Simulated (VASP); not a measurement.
The system is MnZn.

```xyz
2
Lattice="2.6415 0.0000 0.0000 -1.3207 2.2876 0.0000 0.0000 0.0000 4.4009" Properties=species:S:1:pos:R:3 pbc="T T T"
Zn    0.0000    1.5251    0.0000
Mn    1.3207    0.7625    2.2005
```

The cell comes from a database or a generator and needn't be the stable form of this composition.

- Program: VASP 6.6.1
- Task: relaxation of cell and atoms
- Functional: r2SCAN
- Potentials or basis: VASP PAW PBE potentials, release 64 (Zn, Mn_pv)
- Cutoff: 600 eV
- k mesh: 8 × 8 × 5
- Occupations: methfessel-paxton, width 0.1 eV
- Spin: collinear spin, ferromagnetic start
- Starting moments: [0.0, 4.0] μB

At the start: pressure 10.1 GPa; volume 13.30 Å³/atom.

Problem. Where does the relaxation end?

Solution. Over 12 steps the energy falls by 50.3 meV/atom and the volume is 14.54 Å³/atom (+9.4 %); space group P-6m2 (No. 187, to 0.05 Å); moment 3.65 μB per cell.

Step by step:
| step | energy change (eV) | largest force (eV/Å) | pressure (GPa) | volume (Å³) |
| --- | --- | --- | --- | --- |
| 1 | 0.0000 | 0.0000 | 10.11 | 26.59 |
| 2 | -0.0853 | 0.0000 | -3.01 | 29.94 |
| 3 | -0.0907 | 0.0000 | -0.84 | 29.20 |
| 4 | -0.0907 | 0.0000 | -1.06 | 29.27 |
| 5 | -0.0996 | 0.0000 | -0.28 | 29.07 |
| 6 | -0.1004 | 0.0000 | 0.08 | 29.01 |
| 7 | -0.1005 | 0.0000 | 0.21 | 28.98 |
| 8 | -0.1005 | 0.0000 | 0.25 | 28.98 |
| 9 | -0.1005 | 0.0000 | 0.00 | 29.07 |
| 10 | -0.1005 | 0.0000 | -0.04 | 29.08 |
| 11 | -0.1005 | 0.0000 | -0.02 | 29.09 |
| 12 | -0.1005 | 0.0000 | -0.01 | 29.09 |

Final structure:
```yaml
crystal:
  lattice:
    - [2.78345, 0.00000, 0.00000]
    - [-1.39173, 2.41054, 0.00000]
    - [0.00000, 0.00000, 4.33543]
  atoms:
    - { symbol: Zn, position: [0.33333, 0.66667, 0.00000] }
    - { symbol: Mn, position: [0.66667, 0.33333, 0.50000] }
```

Caveat: the PAW data sets were made with another functional, which shifts forces and pressure a little.

Run time: the r2SCAN cell relaxation behind this (2 atoms in its input) needed 11 min of wall time on one MPI rank of Intel Xeon Platinum 8488C (Sapphire Rapids). The command was `mpirun -np 1 vasp_std > vasp.out`. The host was shared, so the time is rough.
